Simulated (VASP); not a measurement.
# LiH, self-consistent run: which settings are enough?

LiH, I4mm (no. 107), 2 atoms in the cell. R2SCAN; PAW potentials Li_sv, H (PBE set). VASP 6.6.1. The cell is changed on purpose: last atom moved by 0.05 Å along z, cell strained by +1.0% along z.

Wanted: stress within 0.05 GPa.

What the run is for: stress; Accuracy asked: tight.

POSCAR:
```
LiH
1.0
    0.0000000000      2.0367500000      2.0571175000
    2.0367500000      0.0000000000      2.0571175000
    2.0367500000      2.0367500000      0.0000000000
Li H
1 1
Direct
    0.0000000000      0.0000000000      0.0000000000
    0.5122744600      0.5122744600      0.4877255400
```

The series start from Plane-wave cutoff (eV): 650; k-point mesh: 9 × 9 × 9; Bands in all (NBANDS): 12; Aspherical gradient terms in the spheres (LASPH): yes; Density mixing: defaults. Each series keeps the choices made before it, and each single choice may use up half of a tolerance.

## Plane-wave cutoff (eV)

| Plane-wave cutoff (eV) | Stress, largest deviation (GPa) | SCF iterations | Time (s) |
|---|---|---|---|
| 400 | 3.276 | 17 | 27 |
| 500 | 0.559 | 17 | 27 |
| 580 | 0.308 | 17 | 28 |
| 650 | 0.305 | 17 | 28 |
| 750 | 0.062 | 17 | 59 |
| 880 | 0.070 | 17 | 61 |
| 1050 (reference) | 0.000 | 17 | 64 |

## k-point mesh

| k-point mesh | Stress, largest deviation (GPa) | SCF iterations | Time (s) |
|---|---|---|---|
| 3 × 3 × 3 | 0.369 | 16 | 9.1 |
| 4 × 4 × 4 | 0.242 | 17 | 16 |
| 5 × 5 × 5 | 0.007 | 17 | 20 |
| 6 × 6 × 6 | 0.019 | 17 | 30 |
| 8 × 8 × 8 | 0.002 | 17 | 54 |
| 9 × 9 × 9 | 0.000 | 17 | 64 |
| 12 × 12 × 12 | 0.000 | 17 | 137 |
| 15 × 15 × 15 | 0.000 | 17 | 242 |
| 18 × 18 × 18 (reference) | 0.000 | 17 | 390 |

## Bands in all (NBANDS)

| Bands in all (NBANDS) | Stress, largest deviation (GPa) | SCF iterations | Time (s) |
|---|---|---|---|
| 3 | 0.003 | 16 | 8.6 |
| 4 | 0.001 | 16 | 9.5 |
| 6 | 0.007 | 15 | 11 |
| 8 | 0.005 | 15 | 14 |
| 12 | 0.001 | 17 | 20 |
| 22 (reference) | 0.000 | 17 | 35 |

## Aspherical gradient terms in the spheres (LASPH)

| Aspherical gradient terms in the spheres (LASPH) | Stress, largest deviation (GPa) | SCF iterations | Time (s) |
|---|---|---|---|
| yes | 0.000 | 16 | 8.6 |
| no | 0.004 | 17 | 7.2 |

## Density mixing

| Density mixing | Stress, largest deviation (GPa) | SCF iterations | Time (s) |
|---|---|---|---|
| defaults | 0.000 | 16 | 8.6 |
| AMIX=0.1 | 0.019 | 20 | 11 |
| MAXMIX=-10 | 0.006 | 16 | 8.4 |
| INIMIX=0 | 0.003 | 17 | 9.1 |
| BMIX=0.5 | 0.002 | 16 | 8.5 |
| AMIN=0.01 | 0.000 | 16 | 8.8 |
| AMIX=0.8 | 0.014 | 35 | 18 |

## Question

The rows run from the loosest to the tightest (no order: aspherical gradient terms in the spheres, density mixing). For each series: choose the loosest value from which every tighter one stays within half of the tolerance; where there is no order, keep the first row unless others stay within half of the tolerance and take at least 30 % less time, and then take the fastest.

## Answer

- Plane-wave cutoff (eV): 1050, the tightest run, since the next looser one is off by more than half of the tolerance (convergence isn't shown beyond it)
- k-point mesh: 5 × 5 × 5
- Bands in all (NBANDS): 3
- Aspherical gradient terms in the spheres (LASPH): yes
- Density mixing: defaults

## All choices together

| Input | Stress, largest deviation (GPa) | Time (s) |
|---|---|---|
| the program's defaults (naive) | 0.480 | 1.7 |
| chosen settings | 0.009 | 8.6 |
| reference settings throughout | 0.000 | 704 |

The chosen settings stay within the tolerance of the reference run, but the reference itself isn't shown to be converged in: Plane-wave cutoff (eV).

Values of the reference run: Stress: -1.956, 0, 0, 0, -1.956, 0, 0, 0, -2.4 GPa.

## The input

INCAR:
```
METAGGA = R2SCAN
ISMEAR = 0
SIGMA = 0.03
LWAVE = False
LCHARG = False
ISIF = 2
PREC = Accurate
LASPH = True
LREAL = False
ALGO = Normal
EDIFF = 1E-6
NELM = 120
GGA_COMPAT = False
ENCUT = 1050
EFERMI = MIDGAP
LMIXTAU = True
NBANDS = 3
```

KPOINTS:
```
Automatic mesh
0
Gamma
  5 5 5
  0 0 0
```

Commands:
```
cat potpaw_PBE.64/Li_sv/POTCAR potpaw_PBE.64/H/POTCAR > POTCAR
mpirun -np 1 vasp_std > vasp.out
```

The chosen input took VASP 6.6.1 8.6 s on 1 core (Intel Xeon 6975P-C (Granite Rapids)), a shared host.

## An input that fails: smearing far too wide

It runs to its end, but against the unchanged starting input it is off by 0.136 GPa in the stress.

Changes against the starting input:
```
- ISMEAR = 0
- SIGMA = 0.03
- NELM = 120
+ ISMEAR = 1
+ SIGMA = 1.0
+ NELM = 58
```
